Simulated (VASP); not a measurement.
# Rb2Pd (Fmmm) in VASP: notebook

The runs below take Rb2Pd through single point, with PBEsol.

All numbers are computed with VASP 6.6.1; they aren't measurements. Logs are shortened: lines on timing, memory, paths and dates and some standing lists are left out, and cuts for length are marked.

### Step 1. The cell of the first run

The structure is orthorhombic, space group Fmmm (No. 69). Conventional cell: a = 6.776 Å, b = 8.370 Å, c = 8.769 Å, α = 90.00°, β = 90.00°, γ = 90.00°. Rb (site symmetry 222) has 6 Rb at 3.39 to 4.38 Å and 4 Pd at 3.47 Å within 4.5 Å. Pd (site symmetry mmm) has 8 Rb at 3.47 Å within 4.6 Å.

### Step 2. Single point, PBEsol

Input file INCAR:

```
SYSTEM = Rb2Pd
PREC = Accurate
ENCUT = 520
EDIFF = 1E-6
ISMEAR = 0
SIGMA = 0.05
LREAL = .False.
LASPH = .True.
NELM = 100
ALGO = Normal
ISIF = 2
LWAVE = .False.
LCHARG = .True.
GGA = PS
LELF = .True.
LVHAR = .True.
NBANDS = 21
```

Input file KPOINTS:

```
Automatic mesh
0
Gamma
  6 6 6
  0 0 0
```

Input file POSCAR:

```
Rb2Pd
1.0
    0.0000000000      4.1850689217      4.3843579179
    3.3879129366      0.0000000000      4.3843579179
    3.3879129366      4.1850689217      0.0000000000
Rb Pd
2 1
Direct
    0.2500000000      0.2500000000      0.2500000000
    0.7500000000      0.7500000000      0.7500000000
    0.0000000000      0.0000000000      0.0000000000
```

Potentials or basis: VASP PAW PBE potentials, release 64 (Rb_sv, Pd).

Launch:

```console
> cat potpaw_PBE.64/Rb_sv/POTCAR potpaw_PBE.64/Pd/POTCAR > POTCAR
> mpirun -np 1 vasp_std > vasp.out
```

OUTCAR:

```text
SYSTEM = Rb2Pd
   PREC = Accurate
   ENCUT = 520
   EDIFF = 1E-6
   ISMEAR = 0
   LREAL = .False.
   LASPH = .True.
   NELM = 100
   ISIF = 2
   GGA = PS

 ion  position               nearest neighbor table
   1  0.250  0.250  0.250-   2 3.39   2 3.39   3 3.47   3 3.47   3 3.47   3 3.47   2 4.19   2 4.19
                             2 4.38   2 4.38
   2  0.750  0.750  0.750-   1 3.39   1 3.39   3 3.47   3 3.47   3 3.47   3 3.47   1 4.19   1 4.19
                             1 4.38   1 4.38
   3  0.000  0.000  0.000-   2 3.47   1 3.47   2 3.47   1 3.47   2 3.47   1 3.47   1 3.47   2 3.47

  LATTYP: Found a face centered orthorhombic cell.
 ALAT       =     6.7758258732
 B/A-ratio  =     1.2352941177
 C/A-ratio  =     1.2941176470

  Lattice vectors:

 A1 = (   0.0000000000,   4.1850689217,   4.3843579179)
 A2 = (   3.3879129366,   0.0000000000,   4.3843579179)
 A3 = (   3.3879129366,   4.1850689217,   0.0000000000)

Analysis of symmetry for initial positions (statically):
=====================================================================
 Subroutine PRICEL returns:
 Original cell was already a primitive cell.

 Routine SETGRP: Setting up the symmetry group for a
 face centered orthorhombic supercell.

 Subroutine GETGRP returns: Found  8 space group operations
 (whereof  8 operations were pure point group operations)
 out of a pool of  8 trial point group operations.

The static configuration has the point symmetry D_2h.

Analysis of symmetry for dynamics (positions and initial velocities):
=====================================================================
 Subroutine PRICEL returns:
 Original cell was already a primitive cell.

 Routine SETGRP: Setting up the symmetry group for a
 face centered orthorhombic supercell.

 Subroutine GETGRP returns: Found  8 space group operations
 (whereof  8 operations were pure point group operations)
 out of a pool of  8 trial point group operations.

The dynamic configuration has the point symmetry D_2h.

 Subroutine INISYM returns: Found  8 space group operations
 (whereof  8 operations are pure point group operations),
 and found     1 'primitive' translations

----------------------------------------------------------------------------------------

                                     Primitive cell

  volume of cell :     124.3285

  direct lattice vectors                    reciprocal lattice vectors
     0.000000000  4.185068922  4.384357918    -0.147583486  0.119472345  0.114041784
     3.387912937  0.000000000  4.384357918     0.147583486 -0.119472345  0.114041784
     3.387912937  4.185068922  0.000000000     0.147583486  0.119472345 -0.114041784

  length of vectors
     6.061138196  5.540807560  5.384492172     0.221495045  0.221495045  0.221495045

  position of ions in fractional coordinates (direct lattice)
     0.250000000  0.250000000  0.250000000
     0.750000000  0.750000000  0.750000000
     0.000000000  0.000000000  0.000000000

  ion indices of the primitive-cell ions
   primitive index   ion index
                 1           1
                 2           2
                 3           3

----------------------------------------------------------------------------------------

 KPOINTS: Automatic mesh

Automatic generation of k-mesh.
 Grid dimensions read from file:
 generate k-points for:    6    6    6

 Generating k-lattice:

  Cartesian coordinates                     Fractional coordinates (reciprocal lattice)
    -0.024597248  0.019912058  0.019006964     0.166666667  0.000000000  0.000000000
     0.024597248 -0.019912058  0.019006964     0.000000000  0.166666667  0.000000000
     0.024597248  0.019912058 -0.019006964    -0.000000000 -0.000000000  0.166666667

  Length of vectors
     0.036915841  0.036915841  0.036915841

  Shift w.r.t. Gamma in fractional coordinates (k-lattice)
     0.000000000  0.000000000  0.000000000

 Subroutine IBZKPT returns following result:
 ===========================================

 Found     46 irreducible k-points:

 Following reciprocal coordinates:
            Coordinates               Weight
  0.000000  0.000000  0.000000      1.000000
  0.166667  0.000000  0.000000      8.000000
  0.333333  0.000000  0.000000      8.000000
  0.500000 -0.000000  0.000000      4.000000
  0.166667  0.166667  0.000000      2.000000
  0.333333  0.166667  0.000000      8.000000
[... 16 lines left out ...]
 -0.166667  0.166667  0.166667      8.000000
  0.500000  0.333333  0.166667      4.000000
 [... further k-points ...]
   k-points           NKPTS =     46   k-points in BZ     NKDIM =     46   number of bands    NBANDS=     21
   number of dos      NEDOS =    301   number of ions     NIONS =      3
   total plane-waves  NPLWV =  80640
   dimension x,y,z NGX =    48 NGY =   42 NGZ =   40
   dimension x,y,z NGXF=    96 NGYF=   84 NGZF=   80
   ions per type =               2   1
   NGX,Y,Z   is equivalent  to a cutoff of  13.17, 12.60, 12.35 a.u.
   NGXF,Y,Z  is equivalent  to a cutoff of  26.33, 25.20, 24.70 a.u.
 SYSTEM =  Rb2Pd
   PREC   = accura    normal or accurate (medium, high low for compatibility)
   ISTART =      0    job   : 0-new  1-cont  2-samecut
   ICHARG =      2    charge: 1-file 2-atom 10-const
   ISPIN  =      1    spin polarized calculation?
   LNONCOLLINEAR =      F non collinear calculations
   LSORBIT =      F    spin-orbit coupling
   LASPH  =      T    aspherical Exc in radial PAW
   ENCUT  =  520.0 eV  38.22 Ry    6.18 a.u.  11.27 10.30 10.01*2*pi/ulx,y,z
   NELM   =    100;   NELMIN=  2; NELMDL= -5     # of ELM steps
   EDIFF  = 0.1E-05   stopping-criterion for ELM
   LREAL  =      F    real-space projection
[... 7 lines left out ...]
   TEBEG  =    0.0;   TEEND  =   0.0 temperature during run
   PSTRESS=    0.0 pullay stress
   NELECT =      28.0000    total number of electrons
   NUPDOWN=      -1.0000    fix difference up-down
   EMIN   =  10.00;   EMAX   =-10.00  energy-range for DOS
   EFERMI =   0.00;   METHOD = LEGACY
   ISMEAR =     0;   SIGMA  =   0.05  broadening in eV -4-tet -1-fermi 0-gaus
   EFERMI_NEDOS =   21; number of points for ismear=-14 and -15
   IALGO  =     38    algorithm
   IMIX   =      4    mixing-type and parameters
     AMIX     =   0.40;   BMIX     =  1.00
     AMIX_MAG =   1.60;   BMIX_MAG =  1.00
  volume/ion in A,a.u.               =      41.44       279.67
  Fermi-wavevector in a.u.,A,eV,Ry     =   0.996026  1.882216 13.497894  0.992067
  Thomas-Fermi vector in A             =   2.128086
   LORBIT       =      0    0 simple, 1 ext, 2 COOP (PROOUT), +10 PAW based schemes
   GGA     = PS    functional components
   LHFCALC =     F    Hartree Fock is set to
   AEXX    =    0.0000 exact exchange contribution
   IVDW    =     0    specifies the selected vdW correction
   LEPSILON=     F    determine dielectric tensor
   LRPA    =     F    only Hartree local field effects (RPA)
 non-spin polarized calculation
 Gauss-broadening in eV      SIGMA  =   0.05
  energy-cutoff  :      520.00
  volume of cell :      124.33
 maximum number of plane-waves:      3369
 NGX is ok and might be reduce to    48
   NGX = 23   NGY = 21   NGZ = 21

 number of electron      27.9999998 magnetization

 Free energy of the ion-electron system (eV)
  ---------------------------------------------------
  ext. energy  EPLUGINS =         0.00000000
  ---------------------------------------------------
  free energy    TOTEN  =        -7.11970264 eV

  energy without entropy =       -7.11970264  energy(sigma->0) =       -7.11970264

 E-fermi :   1.2250     XC(G=0):  -7.6330

 val. band max:        0.9843845432   @ k =   0.5000  -0.1667   0.3333
 cond. band min:       1.4964884710   @ k =   0.5000   0.5000   0.0000
 fundamental gap:      0.5121039279
 Fermi energy:         1.2249523944

 k-point     1 :       0.0000    0.0000    0.0000
  band No.  band energies     occupation
      1     -26.5723      2.00000
      2     -26.3859      2.00000
      3     -11.4362      2.00000
      4     -10.5959      2.00000
      5     -10.5536      2.00000
      6     -10.5322      2.00000
[... 13 lines left out ...]
     20       6.1315      0.00000
     21       7.8107      0.00000

 k-point     2 :       0.1667    0.0000    0.0000
  band No.  band energies     occupation
      1     -26.5599      2.00000
      2     -26.3985      2.00000
      3     -11.3577      2.00000
      4     -10.5960      2.00000
      5     -10.5567      2.00000
      6     -10.5429      2.00000
[... 13 lines left out ...]
     20       6.9199      0.00000
     21       7.1269      0.00000

 k-point     3 :       0.3333    0.0000    0.0000
  band No.  band energies     occupation
      1     -26.5259      2.00000
      2     -26.4328      2.00000
      3     -11.1364      2.00000
      4     -10.5955      2.00000
      5     -10.5722      2.00000
      6     -10.5542      2.00000
[... 13 lines left out ...]
     20       6.2376      0.00000
     21       6.8719      0.00000

 k-point     4 :       0.5000   -0.0000    0.0000
  band No.  band energies     occupation
      1     -26.4796      2.00000
      2     -26.4793      2.00000
      3     -10.8182      2.00000
      4     -10.8117      2.00000
      5     -10.5921      2.00000
      6     -10.5811      2.00000
[... 13 lines left out ...]
     20       6.0730      0.00000
     21       6.8566      0.00000

 k-point     5 :       0.1667    0.1667    0.0000
  band No.  band energies     occupation
      1     -26.5698      2.00000
      2     -26.3880      2.00000
      3     -11.4422      2.00000
      4     -10.6179      2.00000
      5     -10.6003      2.00000
      6     -10.5290      2.00000
[... 13 lines left out ...]
     20       6.7734      0.00000
     21       7.3394      0.00000
[... 382 lines left out ...]
     20       5.7090      0.00000
     21       6.9411      0.00000

 k-point    22 :      -0.3333    0.1667    0.1667
  band No.  band energies     occupation
      1     -26.5130      2.00000
      2     -26.4449      2.00000
      3     -11.1741      2.00000
      4     -10.7117      2.00000
      5     -10.6434      2.00000
      6     -10.4625      2.00000
[... 13 lines left out ...]
     20       6.1261      0.00000
     21       6.4611      0.00000

 k-point    23 :      -0.1667    0.1667    0.1667
  band No.  band energies     occupation
      1     -26.4903      2.00000
      2     -26.4687      2.00000
      3     -10.8434      2.00000
      4     -10.7884      2.00000
      5     -10.6996      2.00000
      6     -10.6141      2.00000
[... 13 lines left out ...]
     20       6.5129      0.00000
     21       6.9333      0.00000

 k-point    24 :       0.5000    0.3333    0.1667
  band No.  band energies     occupation
      1     -26.5606      2.00000
      2     -26.3959      2.00000
      3     -11.4682      2.00000
      4     -10.7281      2.00000
      5     -10.6057      2.00000
      6     -10.5436      2.00000
[... 13 lines left out ...]
     20       5.8111      0.00000
     21       6.7253      0.00000

 [... further k-points ...]

------------------------ aborting loop because EDIFF is reached ----------------------------------------

  FORCE on cell =-STRESS in cart. coord.  units (eV):
  Direction    XX          YY          ZZ          XY          YZ          ZX
  --------------------------------------------------------------------------------------
  -------------------------------------------------------------------------------------
  Total        2.2387352     -0.6073053     -1.3918586      0.0000000      0.0000000      0.0000000
  in kB       28.8497766     -7.8261256    -17.9363827      0.0000000      0.0000000      0.0000000
  external PRESSURE =       1.0290894 kB  Pullay stress =       0.0000000 kB

 VOLUME and BASIS-vectors are now :
 -----------------------------------------------------------------------------
  energy-cutoff  :      520.00
  volume of cell :      124.33
      direct lattice vectors                 reciprocal lattice vectors
     0.000000000  4.185068922  4.384357918    -0.147583486  0.119472345  0.114041784
     3.387912937  0.000000000  4.384357918     0.147583486 -0.119472345  0.114041784
     3.387912937  4.185068922  0.000000000     0.147583486  0.119472345 -0.114041784

 POSITION                                       TOTAL-FORCE (eV/Angst)
 -----------------------------------------------------------------------------------
      1.69396      2.09253      2.19218        -0.000000     -0.000000     -0.000000
      5.08187      6.27760      6.57654         0.000000     -0.000000     -0.000000
      0.00000      0.00000      0.00000        -0.000000      0.000000      0.000000
 -----------------------------------------------------------------------------------
    total drift:                               -0.000000     -0.000000      0.000000

  FREE ENERGIE OF THE ION-ELECTRON SYSTEM (eV)
  ---------------------------------------------------
  free  energy   TOTEN  =        -7.1197026447 eV

  energy  without entropy=       -7.1197026447  energy(sigma->0) =       -7.11970264
```

Run time: 2.4 min. Hardware: 1 thread of AMD EPYC 7R13 (Zen 3), shared host; peak memory 0.29 GiB.

Results:

```
Free energy            : -7.1197 eV
Pressure               : 0.1 GPa
Band gap on the k mesh : 0.51 eV (least direct gap 0.66 eV)
```

Levels at points of the mesh, in eV from the valence-band top:
```csv
k point,band 11,band 12,band 13,band 14,band 15,band 16,band 17,band 18
"(0.00, 0.00, 0.00)",-0.73,-0.69,-0.65,-0.64,2.04,2.26,3.02,3.85
"(0.50, 0.00, 0.00)",-0.78,-0.68,-0.64,-0.35,0.86,2.84,3.65,4.16
"(0.50, 0.50, 0.00)",-0.80,-0.73,-0.66,-0.14,0.51,2.40,4.03,4.08
"(0.50, 0.00, 0.50)",-0.78,-0.71,-0.67,-0.03,0.70,2.47,3.87,3.89
"(0.00, 0.50, 0.50)",-0.71,-0.64,-0.61,-0.06,1.50,3.02,3.11,3.12
```

Caveat: the cell differs from its parent crystal (strain +e along x and -e along y -0.1000, strain +e along z and -e/2 along x and y +0.1000); the PAW data sets were made with another functional, which shifts forces and pressure a little. A k mesh can miss the band edges.

### Step 3. Single point, PBEsol

Input file INCAR:

```
SYSTEM = Rb2Pd
ALGO = Normal ; EDIFF = 1E-6
ENCUT = 520 ; GGA = PS
ISIF = 2 ; ISMEAR = 0
LASPH = .TRUE. ; LCHARG = .FALSE.
LREAL = .FALSE. ; LWAVE = .FALSE.
NBANDS = 21 ; NELM = 100
PREC = Accurate ; SIGMA = 0.05
```

Input file KPOINTS:

```
k-points
0
G
  6 6 6
  0 0 0
```

Input file POSCAR:

```
Rb2Pd
1.0
    0.0000000000      4.2847134198      4.1850689217
    3.4875574347      0.0000000000      4.1850689217
    3.4875574347      4.2847134198      0.0000000000
Rb Pd
2 1
Direct
    0.2500000000      0.2500000000      0.2500000000
    0.7500000000      0.7500000000      0.7500000000
    0.0000000000      0.0000000000      0.0000000000
```

Potentials or basis: VASP PAW PBE potentials, release 64 (Rb_sv, Pd).

Launch:

```console
> cat potpaw_PBE.64/Rb_sv/POTCAR potpaw_PBE.64/Pd/POTCAR > POTCAR
> mpirun -np 1 vasp_std > vasp.out
```

It took 2.2 min on 1 thread of AMD EPYC 7R13 (Zen 3), shared host; peak memory 0.3 GiB.

The run converged. Its results:

- Free energy: -7.2050 eV
- Pressure: 0.1 GPa
- Band gap on the k mesh: 0.62 eV (least direct gap 0.70 eV)

Stress tensor (GPa, compression positive):
```
 2.25  0.00  0.00
 0.00 -1.29  0.00
 0.00  0.00 -0.80
```

Levels at points of the mesh, in eV from the valence-band top:
| k point | band 11 | band 12 | band 13 | band 14 | band 15 | band 16 | band 17 | band 18 |
| --- | --- | --- | --- | --- | --- | --- | --- | --- |
| (0.00, 0.00, 0.00) | -0.70 | -0.70 | -0.63 | -0.62 | 2.16 | 2.26 | 2.92 | 3.99 |
| (0.50, 0.00, 0.00) | -0.76 | -0.67 | -0.63 | -0.35 | 0.88 | 2.93 | 3.64 | 4.28 |
| (0.50, 0.50, 0.00) | -0.76 | -0.67 | -0.67 | -0.03 | 0.71 | 2.47 | 3.89 | 3.97 |
| (0.50, 0.00, 0.50) | -0.77 | -0.70 | -0.65 | -0.08 | 0.62 | 2.43 | 3.99 | 4.11 |
| (0.00, 0.50, 0.50) | -0.69 | -0.63 | -0.61 | -0.01 | 1.39 | 2.91 | 3.23 | 3.24 |

Caveat: the cell differs from its parent crystal (strain +e along x and -e along y -0.1000, strain +e along z and -e/2 along x and y +0.0500); the PAW data sets were made with another functional, which shifts forces and pressure a little.
